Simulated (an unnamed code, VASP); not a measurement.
# Cross-check of TiSb2 between VASP and the unnamed code

Wanted: the spread between two codes on one cell, functional and k mesh. The cell is taken from a series of VASP runs on this material, whose earlier steps may have relaxed, scaled or displaced it; both programs get it as it stands.

Calculated with the unnamed code; plane waves, with VASP 6.6.1 beside it; zone-centre phonons at PBEsol and zone-centre phonons at PBE.

### 1. The structure

It takes space group I4/mcm (No. 140, tetragonal). The conventional cell has a = 6.637 Å, b = 6.637 Å, c = 5.714 Å, α = 90.00°, β = 90.00°, γ = 90.00°. Sb has 1 Sb at 2.87 Å and 4 Ti at 2.89 Å nearest. Nearest to Ti lie 2 Ti at 2.86 Å and 8 Sb at 2.89 Å. Farther neighbours are not listed.

### 2. The unnamed code: zone-centre phonons, PBEsol

The unnamed code runs on its default PAW (the set named soft_2) files.

Second derivatives magnify differences that forces hide, and they need a tight electronic threshold.

The input, input.yaml:

```yaml
crystal:
  lattice:
    - [-3.3184135678, 3.3184135678, 2.8571312727]
    - [3.3184135678, -3.3184135678, 2.8571312727]
    - [3.3184135678, 3.3184135678, -2.8571312727]
  atoms:
    - { symbol: Sb, position: [0.846930512, 0.653069488, 0.5] }
    - { symbol: Sb, position: [0.346930512, 0.846930512, 0.193861024] }
    - { symbol: Sb, position: [0.153069488, 0.346930512, 0.5] }
    - { symbol: Sb, position: [0.653069488, 0.153069488, 0.806138976] }
    - { symbol: Ti, position: [0.75, 0.75, 0.0] }
    - { symbol: Ti, position: [0.25, 0.25, 0.0] }
hamiltonian:
  xc: pbesol
  pseudopotentials: { kind: paw }
kpoints:
  mp_grid: { grid: [8, 8, 8] }
scf:
  occupations: { method: methfessel_paxton, width: 0.15 }
phonons:
  method: dfpt
  qpoints: [[0, 0, 0]]
```

Launch:

```console
> dft run input.yaml --threads 4 --pin off --max-ram 9216MiB --backend cpu --events-out ev --progress --plain --runs-dir out
```

Numbers of over 12 decimals in the logs are rounded to 6 here.

The program printed:

```text
Engine: dft, aarch64-unknown-linux-gnu
Pseudopotentials: kind: paw
Pseudopotential: Sb, paw, valence charge 15, recommended cutoff 420 eV (normal), Sb.paw
Pseudopotential: Ti, paw, valence charge 12, recommended cutoff 420 eV (normal), Ti.paw
Functional definition: PBEsol
  exchange = pbesol_x
  correlation = pbesol_c
Crystal: 6 atoms, lattice volume = 125.849 Å³
Basis set: ecut = 420 eV, 2497 PW (Γ), exchange–correlation on 80×80×80 points (8 copies of the dense FFT grid, shifted against one another)
Bands: 51, of which v1, the nominal top of the filled ones, is band 42 counted from 1 (41 counted from 0)
Symmetry: 16 space group operations
k-points: 260 of 512 (irreducible under 1 space group operation, time reversal used)
Non-local potential: Sb, projectors of the file, l = 0: 2, l = 1: 2, l = 2: 2, l = 3: 2
Non-local potential: Ti, projectors of the file, l = 0: 3, l = 1: 2, l = 2: 3, l = 3: 1
PAW form: soft (Blöchl's): semilocal exchange-correlation on the pseudo side does not see the compensation charge
PAW frozen core: Sb, regenerated for the run's functional, and the local potential with it (the file was generated under x = pbe(κ = 0.804, μ = 0.219515), c = pbe(β = 0.066725))
PAW frozen core: Ti, regenerated for the run's functional, and the local potential with it (the file was generated under x = pbe(κ = 0.804, μ = 0.219515), c = pbe(β = 0.066725))
PAW one-centre angular grid: Sb, 590 points (default); XC on 64 Gauss nodes
PAW one-centre angular grid: Ti, 590 points (default); XC on 64 Gauss nodes
Initial density: superposition of atomic densities (neutral atoms: chi_scale 0, normalization atom), corrected by the library's trained network
Initial wavefunctions: pseudopotential atomic-orbital guess
Functional: x = pbesol(κ = 0.804, μ = 0.123457), c = pbesol(β = 0.046)
SCF iter   1: F=—  HF=-30582.959787 eV  |F-HF|=—  |Δ(HF+E_count)|=         —  Δρ=5.15e-3  dr2=1.47e-2  ethr=1.77e-3  ⟨swp⟩=7.6  Hψ=58873  notcnv=0
preconditioner: auto → Kerker (q_TF=auto, 2.551 Å⁻¹)  [metal: Δε(μ)=0.016 eV  Ē_g=6.475 eV  σ=0.150 eV  W_gap=0.09  n_scr=34 (ndim 8)  ℏωp=17.5 eV  f_vac=0.000  D(μ)=1.67/eV (n_scr^D=12)]
SCF iter   2: F=—  HF=-30582.956882 eV  |F-HF|=—  |Δ(HF+E_count)|=   2.91e-3  S|Δr|=    0.00e0  Δρ=2.69e-3  dr2=4.31e-3  ethr=1.75e-5  ⟨swp⟩=3.0  Hψ=26020  notcnv=0  defer=3
SCF iter   3: F=—  HF=-30582.956564 eV  |F-HF|=—  |Δ(HF+E_count)|=   3.17e-4  S|Δr|=    0.00e0  Δρ=4.93e-4  dr2=2.69e-4  ethr=5.13e-6  ⟨swp⟩=2.0  Hψ=22846  notcnv=0  defer=3
SCF iter   4: F=—  HF=-30582.956538 eV  |F-HF|=—  |Δ(HF+E_count)|=   2.66e-5  S|Δr|=    0.00e0  Δρ=8.27e-5  dr2=1.00e-5  ethr=3.21e-7  ⟨swp⟩=2.0  Hψ=15518  notcnv=0  defer=3
SCF iter   5: F=—  HF=-30582.956538 eV  |F-HF|=—  |Δ(HF+E_count)|=   6.96e-7  S|Δr|=    0.00e0  Δρ=2.69e-5  dr2=1.10e-6  ethr=1.19e-8  ⟨swp⟩=2.0  Hψ=23642  notcnv=0  defer=3
SCF iter   6: F=—  HF=-30582.956538 eV  |F-HF|=—  |Δ(HF+E_count)|=   9.26e-7  S|Δr|=    0.00e0  Δρ=7.31e-6  dr2=1.49e-7  ethr=1.31e-9  ⟨swp⟩=2.0  Hψ=15949  notcnv=0  defer=3
SCF iter   7: F=—  HF=-30582.956537 eV  |F-HF|=—  |Δ(HF+E_count)|=   2.45e-8  S|Δr|=    0.00e0  Δρ=1.62e-6  dr2=3.29e-9  ethr=1.78e-10  ⟨swp⟩=2.0  Hψ=15967  notcnv=0  defer=3
SCF iter   8: F=—  HF=-30582.956537 eV  |F-HF|=—  |Δ(HF+E_count)|=   1.10e-9  S|Δr|=    0.00e0  Δρ=4.90e-7  dr2=2.58e-10  ethr=3.92e-12  ⟨swp⟩=2.0  Hψ=21692  notcnv=0  defer=3
SCF iter   9: F=—  HF=-30582.956537 eV  |F-HF|=—  |Δ(HF+E_count)|=  8.73e-11  S|Δr|=    0.00e0  Δρ=1.05e-7  dr2=1.49e-11  ethr=1.00e-12  ⟨swp⟩=2.5  Hψ=22352  notcnv=0  defer=3
SCF iter  10: F=-30582.956537 eV  HF=-30582.956537 eV  |F-HF|=3.64e-12  |Δ(HF+E_count)|=    0.00e0  S|Δr|=    0.00e0  Δρ=2.95e-8  dr2=1.42e-12  ethr=1.00e-12  ⟨swp⟩=9.8  Hψ=62247  notcnv=0
SCF 1 converged in 10 iterations: F = -30582.956537 eV  dr2 = 1.42e-12
  greatest PAW one-centre occupation: 0.999 electrons in one spin orbital (limit 2), on the Ti atom at site 5 (counted from 0), in its partial waves of l = 0
DFPT response loops at Γ: preconditioner auto → Kerker (q_TF=auto, 2.551 Å⁻¹) (partly filled bands, converged f_vac=0.000); β = 1.00, the filter's whole step (`scf.mixing.beta` (0.50) is not read by the response loops under this deck's `scf.mixing.preconditioner`; to damp them name `kerker` or `kerker_dos`, under which they read `scf.mixing.beta`, and type it under 1.00, their step now; both keys bind the ground state too); Broyden in place of MSR1
SCF converged after 10 iterations
Stability not checked: this state was not tested for a lower state beside it, because cold or Methfessel-Paxton smearing, or corrected tetrahedra, fill the levels in a way that the test cannot read (fill_not_monotonic; see scf.lower_state_search)
Free energy (F): -30582.956537 eV
Harris-Foulkes:  -30582.956537 eV  (|F-HF|=3.64e-12)
Internal energy: -30582.959019 eV  (E = F + TS)
E sigma→0 (E₀):  -30582.957158 eV
Entropy (-TS):   0.002481 eV (0.414 meV/atom)
Fermi energy:    13.996248 eV
--- Per-component energies (eV) ---
  E_band       = -740.351952
  E_kinetic    = 1385.101840
  E_local      = -6929.781133  (includes V_loc(G=0)·N_el)
  E_nonlocal   = 1481.493066
  E_hartree    = 3144.059655
  E_xc         = -748.882270
  E_vxc        = -637.100972  (∫ρ·V_xc dr)
  E_paw        = -20050.031236  (= ΣΔE_a)
  E_vpaw       = -2328.184366  (= ΣTr[D̂ρ^β])
  E_aug_tail   = 0.000226  (compensation charges beyond the density's cutoff)
  E_ewald      = -8866.525364
  E_core_change = 1.606197  (= ΣΔE_core)
  E_smearing   = 0.002481  (= −TS)
  E_closure    = 0.000000  (closes the sum)
  Σ components = -30582.956537   (vs F -30582.956537, Δ=0.00e0)
--- Band table (eV; the first three rows and the last of 260) ---
  k-point 0: bands = [... 38 lower, 10.8739, 11.5029, 12.2557, 13.0511, 14.3411, 14.7861, 15.4286, 15.4286, ... 5 higher]
  k-point 1: bands = [... 38 lower, 11.4197, 11.4670, 12.1464, 12.9500, 14.5813, 14.9357, 15.2785, 15.5673, ... 5 higher]
  k-point 2: bands = [... 38 lower, 11.8816, 12.0934, 12.2144, 12.7383, 14.6666, 15.0083, 15.5167, 15.7521, ... 5 higher]
  k-point 259: bands = [... 38 lower, 13.3206, 13.3960, 13.4410, 14.5633, 14.5633, 14.6301, 14.7529, 15.9698, ... 5 higher]
--- Phonons (Γ-DFPT): 4 representative perturbations + reference, on 260 of 512 k-points (Σ response iterations 12) ---
  k mesh reduced under 1 symmetry operation, with k and −k counted as one. Each operation leaves every solved perturbation unchanged. A smaller set is not used because it would not reduce the number of displacements times k-points to solve
  ASR residual: 3.351e-5 → 0.000e0 eV/Å²; symmetrization residual: 3.636e-5 eV/Å²
  ASR residual per site (eV/Å²): 2.95e-5 2.95e-5 2.95e-5 2.95e-5 3.35e-5 3.35e-5
  Γ frequencies (cm⁻¹): 0.00 0.00 0.00 88.27 88.27 104.19 110.24 110.24 131.05 140.53 171.86 176.13 180.74 239.76 239.76 264.69 264.69 287.80
  non-analytic LO–TO correction: not included (Born effective charges unavailable; polar crystals: no LO–TO splitting at Γ)
--- Phonons (arbitrary-q DFPT): 1 explicit q-point ---
  q = [0, 0, 0] (of the zone-centre solve; hermiticity 6.70e-6, symmetrization 5.03e-7): -0.00 -0.00 -0.00 88.27 88.27 104.19 110.24 110.24 131.05 140.53 171.86 176.13 180.74 239.76 239.76 264.69 264.69 287.80
  sum rule: each row above includes the acoustic sum rule's correction from the zone centre's row sums; it moved no ω² by more than (0.44 cm⁻¹)²
```

Run time: 4.5 min. Hardware: 4 threads of Arm Neoverse V1, shared host; peak memory 5.3 GiB.

In the SCF lines HF is the Harris–Foulkes energy and dr2 the Hartree energy of the density residual, in eV; the loop may stop once dr2 is under the threshold and the program's other checks hold. Hψ counts applications of the Hamiltonian.

### 3. VASP: zone-centre phonons, PBEsol

The same cell, functional, mesh and smearing now go to VASP, with its own data sets and cutoff.

Lines of VASP's logs that name or quote its potential files are left out.

The input, INCAR:

```
SYSTEM = TiSb2
PREC = Accurate
ENCUT = 450
EDIFF = 1E-08
NELM = 100
ISMEAR = 1
SIGMA = 0.15
LREAL = .FALSE.
ALGO = Normal
GGA = PS
NBANDS = 28
LORBIT = 11
LWAVE = .FALSE.
LCHARG = .FALSE.
KPAR = 4
IBRION = 8
ISIF = 2
```

The input, POSCAR:

```
TiSb2
1.0
   -3.3184135678      3.3184135678      2.8571312727
    3.3184135678     -3.3184135678      2.8571312727
    3.3184135678      3.3184135678     -2.8571312727
Sb Ti
4 2
Direct
    0.8469305120      0.6530694880      0.5000000000
    0.3469305120      0.8469305120      0.1938610240
    0.1530694880      0.3469305120      0.5000000000
    0.6530694880      0.1530694880      0.8061389760
    0.7500000000      0.7500000000      0.0000000000
    0.2500000000      0.2500000000      0.0000000000
```

The input, KPOINTS:

```
Automatic mesh
0
Gamma
8 8 8
0 0 0
```

Potentials, in the order of the species: Sb and Ti_sv (PBE family, release 64).

Launch:

```console
> mpirun -np 4 vasp_std
```

The program printed:

```text
[banner, memory and clock lines left out]
running    4 mpi-ranks, on    1 nodes
 distrk:  each k-point on    1 cores,    4 groups
 distr:  one band on    1 cores,    1 groups

 POSCAR found type information on POSCAR SbTi
 POSCAR found :  2 types and       6 ions
|                                                                             |
|               ----> ADVICE to this user running VASP <----                  |
|                                                                             |
|     You enforced a specific xc type in the INCAR file but a different       |
|     [... a line on the potential file left out ...]
|     I HOPE YOU KNOW WHAT YOU ARE DOING!                                     |
|                                                                             |

 LDA part: xc-table for (Slater+PW92), standard interpolation
 POSCAR, INCAR and KPOINTS ok, starting setup
 FFT: planning ... GRIDC
 FFT: planning ... GRID_SOFT
 FFT: planning ... GRID
 WAVECAR not read
 entering main loop
       N       E                     dE             d eps       ncg     rms          rms(c)
DAV:   1     0.405823232749E+03    0.40582E+03   -0.18094E+04  3328   0.137E+03
DAV:   2     0.118393808243E+02   -0.39398E+03   -0.38498E+03  3488   0.402E+02
DAV:   3    -0.355120654382E+02   -0.47351E+02   -0.46501E+02  5476   0.123E+02
DAV:   4    -0.400230757093E+02   -0.45110E+01   -0.44889E+01  5136   0.327E+01
DAV:   5    -0.402921856533E+02   -0.26911E+00   -0.26901E+00  4840   0.657E+00    0.147E+01
DAV:   6    -0.391178801536E+02    0.11743E+01   -0.35810E+01  4784   0.366E+01    0.816E+00
DAV:   7    -0.378706478272E+02    0.12472E+01   -0.12922E+01  4608   0.212E+01    0.495E+00
DAV:   8    -0.377312389491E+02    0.13941E+00   -0.11140E+00  4204   0.759E+00    0.753E-01
DAV:   9    -0.377303994094E+02    0.83954E-03   -0.59082E-02  5020   0.187E+00    0.491E-01
DAV:  10    -0.377302881525E+02    0.11126E-03   -0.95793E-03  5220   0.826E-01    0.987E-02
DAV:  11    -0.377301542317E+02    0.13392E-03   -0.16850E-03  4588   0.309E-01    0.548E-02
DAV:  12    -0.377301416534E+02    0.12578E-04   -0.15679E-04  4736   0.744E-02    0.566E-03
DAV:  13    -0.377301409035E+02    0.74991E-06   -0.51042E-06  4720   0.163E-02    0.310E-03
DAV:  14    -0.377301410388E+02   -0.13524E-06   -0.29745E-07  4932   0.342E-03    0.149E-03
DAV:  15    -0.377301409681E+02    0.70692E-07   -0.66095E-08  3864   0.122E-03    0.423E-04
DAV:  16    -0.377301409723E+02   -0.42119E-08   -0.11341E-08  2544   0.713E-04
   1 F= -.37730141E+02 E0= -.37730967E+02  d E =0.247857E-02
 Linear response reoptimize wavefunctions to high precision
DAV:   1    -0.377301409887E+02   -0.16429E-07   -0.42608E-09  2964   0.408E-04
DAV:   2    -0.377301409888E+02   -0.12460E-09   -0.69790E-10  2320   0.183E-04
DAV:   3    -0.377301409889E+02   -0.28194E-10   -0.29165E-10  2256   0.111E-04
 Linear response DOF=           4
 Linear response progress:
  Degree of freedom:   1/  4
       N       E                     dE             d eps       ncg     rms          rms(c)
RMM:   1    -0.327567423692E-01   -0.32757E-01   -0.74312E-03 16692   0.124E+00
RMM:   2    -0.286712284260E-01    0.40855E-02   -0.69443E-03 18573   0.324E-01    0.630E-02
RMM:   3    -0.287328970099E-01   -0.61669E-04   -0.12925E-03 20455   0.134E-01    0.385E-02
RMM:   4    -0.287609568677E-01   -0.28060E-04   -0.27080E-04 19625   0.731E-02    0.202E-02
RMM:   5    -0.287912381930E-01   -0.30281E-04   -0.93732E-05 20510   0.424E-02    0.547E-03
RMM:   6    -0.287931335823E-01   -0.18954E-05   -0.39143E-05 22056   0.211E-02    0.316E-03
RMM:   7    -0.287987421560E-01   -0.56086E-05   -0.11153E-05 22247   0.106E-02    0.107E-03
RMM:   8    -0.287991484532E-01   -0.40630E-06   -0.60051E-06 22772   0.581E-03    0.620E-04
RMM:   9    -0.288008188537E-01   -0.16704E-05   -0.27063E-06 21577   0.366E-03    0.252E-04
RMM:  10    -0.288014121197E-01   -0.59327E-06   -0.88135E-07 22522   0.228E-03    0.117E-04
RMM:  11    -0.288016311169E-01   -0.21900E-06   -0.38319E-07 22777   0.142E-03    0.654E-05
RMM:  12    -0.288017880176E-01   -0.15690E-06   -0.34066E-07 22738   0.939E-04    0.236E-05
RMM:  13    -0.288018637876E-01   -0.75770E-07   -0.16850E-07 22353   0.662E-04    0.229E-05
RMM:  14    -0.288018569987E-01    0.67889E-08   -0.11365E-07 22820   0.495E-04    0.115E-05
RMM:  15    -0.288018847456E-01   -0.27747E-07    0.46768E-08 22359   0.398E-04    0.107E-05
RMM:  16    -0.288019071458E-01   -0.22400E-07   -0.11799E-07 22548   0.336E-04    0.336E-06
RMM:  17    -0.288018919146E-01    0.15231E-07   -0.73714E-08 22371   0.295E-04    0.665E-06
RMM:  18    -0.288019032339E-01   -0.11319E-07   -0.11617E-07 22164   0.270E-04    0.404E-06
RMM:  19    -0.288019224020E-01   -0.19168E-07   -0.11578E-07 21681   0.255E-04    0.441E-06
RMM:  20    -0.288019129269E-01    0.94751E-08   -0.63600E-08 21966   0.243E-04    0.331E-06
 first order change of Fermi-energy  -0.16327E-01
 force on displaced ion       1 direction 1 :  -8.467   0.333   0.000
 Linear response progress:
  Degree of freedom:   2/  4
       N       E                     dE             d eps       ncg     rms          rms(c)
RMM:   1    -0.311424686583E-01   -0.31142E-01   -0.87426E-06 16576   0.116E+00
RMM:   2    -0.286723307858E-01    0.24701E-02   -0.60339E-03 17984   0.293E-01    0.434E-02
RMM:   3    -0.287954389892E-01   -0.12311E-03   -0.11327E-03 20963   0.110E-01    0.257E-02
RMM:   4    -0.288881227722E-01   -0.92684E-04   -0.21248E-04 20705   0.564E-02    0.454E-03
RMM:   5    -0.288845153097E-01    0.36075E-05   -0.69576E-05 21235   0.256E-02    0.303E-03
RMM:   6    -0.288905581379E-01   -0.60428E-05   -0.17996E-05 21897   0.136E-02    0.981E-04
RMM:   7    -0.288878855981E-01    0.26725E-05   -0.65139E-06 22325   0.743E-03    0.397E-04
RMM:   8    -0.288889297056E-01   -0.10441E-05   -0.23494E-06 21919   0.431E-03    0.236E-04
RMM:   9    -0.288893310010E-01   -0.40130E-06   -0.57349E-07 22213   0.259E-03    0.113E-04
RMM:  10    -0.288896675002E-01   -0.33650E-06    0.74776E-08 22065   0.163E-03    0.501E-05
RMM:  11    -0.288896671309E-01    0.36926E-09    0.67243E-08 22220   0.106E-03    0.304E-05
 first order change of Fermi-energy  -0.14943E-03
 force on displaced ion       1 direction 3 :   0.001  -0.001  -4.462
 Linear response progress:
  Degree of freedom:   3/  4
       N       E                     dE             d eps       ncg     rms          rms(c)
RMM:   1    -0.803007471577E+00   -0.80301E+00    0.48961E+00  8416   0.114E+02
RMM:   2    -0.738269450509E+00    0.64738E-01   -0.52656E-01 15833   0.502E+00    0.160E-01
RMM:   3    -0.737223501158E+00    0.10459E-02   -0.27495E-02 17956   0.114E+00    0.710E-02
RMM:   4    -0.737982661718E+00   -0.75916E-03   -0.12678E-02 21751   0.505E-01    0.258E-02
RMM:   5    -0.738982638106E+00   -0.99998E-03   -0.30022E-03 21936   0.213E-01    0.168E-02
RMM:   6    -0.739287255148E+00   -0.30462E-03   -0.74887E-04 22156   0.103E-01    0.129E-02
RMM:   7    -0.739420481030E+00   -0.13323E-03   -0.24504E-04 21948   0.600E-02    0.110E-02
RMM:   8    -0.739879970246E+00   -0.45949E-03   -0.89845E-05 20684   0.421E-02    0.365E-03
RMM:   9    -0.739786195313E+00    0.93775E-04   -0.44282E-05 21900   0.242E-02    0.101E-03
RMM:  10    -0.739755212323E+00    0.30983E-04   -0.23357E-05 22412   0.159E-02    0.597E-04
RMM:  11    -0.739745363857E+00    0.98485E-05   -0.14008E-05 21853   0.103E-02    0.317E-04
RMM:  12    -0.739749974377E+00   -0.46105E-05   -0.10244E-05 22094   0.752E-03    0.266E-04
RMM:  13    -0.739754622289E+00   -0.46479E-05   -0.74075E-06 21968   0.539E-03    0.214E-04
RMM:  14    -0.739755704923E+00   -0.10826E-05   -0.57229E-06 22069   0.419E-03    0.200E-04
[...]
RMM:  19    -0.739762776689E+00   -0.10532E-06   -0.21642E-06 22315   0.188E-03    0.273E-05
RMM:  20    -0.739762727206E+00    0.49482E-07   -0.18845E-06 22083   0.171E-03    0.415E-05
RMM:  21    -0.739762824445E+00   -0.97239E-07   -0.15784E-06 22378   0.157E-03    0.469E-05
RMM:  22    -0.739762747324E+00    0.77121E-07   -0.15222E-06 21988   0.147E-03    0.563E-05
RMM:  23    -0.739762778370E+00   -0.31046E-07   -0.12752E-06 22582   0.138E-03    0.602E-05
RMM:  24    -0.739762830861E+00   -0.52491E-07   -0.11987E-06 22558   0.130E-03    0.643E-05
RMM:  25    -0.739762860060E+00   -0.29199E-07   -0.10094E-06 22496   0.124E-03    0.679E-05
RMM:  26    -0.739762889704E+00   -0.29644E-07   -0.90604E-07 22476   0.118E-03    0.709E-05
 first order change of Fermi-energy  -0.44039E-03
 force on displaced ion       5 direction 1 :  -9.987   0.000   0.000
 Linear response progress:
  Degree of freedom:   4/  4
       N       E                     dE             d eps       ncg     rms          rms(c)
RMM:   1    -0.666762706944E+00   -0.66676E+00    0.21587E+01  4431   0.119E+02
RMM:   2    -0.607637249105E+00    0.59125E-01   -0.52920E-01  7810   0.474E+00    0.198E-01
RMM:   3    -0.606915626603E+00    0.72162E-03   -0.30457E-02  8619   0.115E+00    0.911E-02
RMM:   4    -0.608295160460E+00   -0.13795E-02   -0.15347E-02 10866   0.507E-01    0.345E-02
RMM:   5    -0.609063671826E+00   -0.76851E-03   -0.30470E-03 10803   0.198E-01    0.144E-02
RMM:   6    -0.609276723348E+00   -0.21305E-03   -0.10066E-03 11093   0.975E-02    0.131E-02
RMM:   7    -0.609447480030E+00   -0.17076E-03   -0.27915E-04 10842   0.551E-02    0.104E-02
RMM:   8    -0.609808116433E+00   -0.36064E-03   -0.10451E-04 10466   0.372E-02    0.276E-03
RMM:   9    -0.609821069468E+00   -0.12953E-04   -0.43108E-05 10927   0.218E-02    0.144E-03
RMM:  10    -0.609783585647E+00    0.37484E-04   -0.21602E-05 10918   0.127E-02    0.555E-04
RMM:  11    -0.609767227868E+00    0.16358E-04   -0.13046E-05 10918   0.848E-03    0.351E-04
RMM:  12    -0.609768489912E+00   -0.12620E-05   -0.89793E-06 10826   0.609E-03    0.214E-04
RMM:  13    -0.609772679351E+00   -0.41894E-05   -0.86023E-06 10949   0.451E-03    0.143E-04
RMM:  14    -0.609775351081E+00   -0.26717E-05   -0.73467E-06 10896   0.353E-03    0.805E-05
RMM:  15    -0.609776417414E+00   -0.10663E-05   -0.69258E-06 10810   0.294E-03    0.476E-05
RMM:  16    -0.609774587140E+00    0.18303E-05   -0.63778E-06 10860   0.253E-03    0.567E-05
RMM:  17    -0.609774476755E+00    0.11038E-06   -0.53140E-06 11190   0.222E-03    0.573E-05
RMM:  18    -0.609774518293E+00   -0.41538E-07   -0.49731E-06 11116   0.200E-03    0.814E-05
RMM:  19    -0.609775393033E+00   -0.87474E-06   -0.43197E-06 10955   0.185E-03    0.676E-05
RMM:  20    -0.609775492034E+00   -0.99001E-07   -0.41671E-06 11286   0.171E-03    0.752E-05
RMM:  21    -0.609775588716E+00   -0.96682E-07   -0.36812E-06 11254   0.161E-03    0.734E-05
 first order change of Fermi-energy   0.19558E-03
 force on displaced ion       5 direction 3 :   0.000   0.000  -9.232
 Linear response finished
```

(Continued in part 2 of 2.)

[Lines on the potential files, build, host, timing and source positions are cut from VASP's logs without a mark.]

[Logs are printed without paths, hosts, clocks, repeated set-up lines and the standing remarks that a program may print on its own settings, such as how far it seeks lower states.]

[Hosts, paths, dates, database ids (printed as entryN), source tags and the programs' standing remarks are cut or masked in the printed files.]
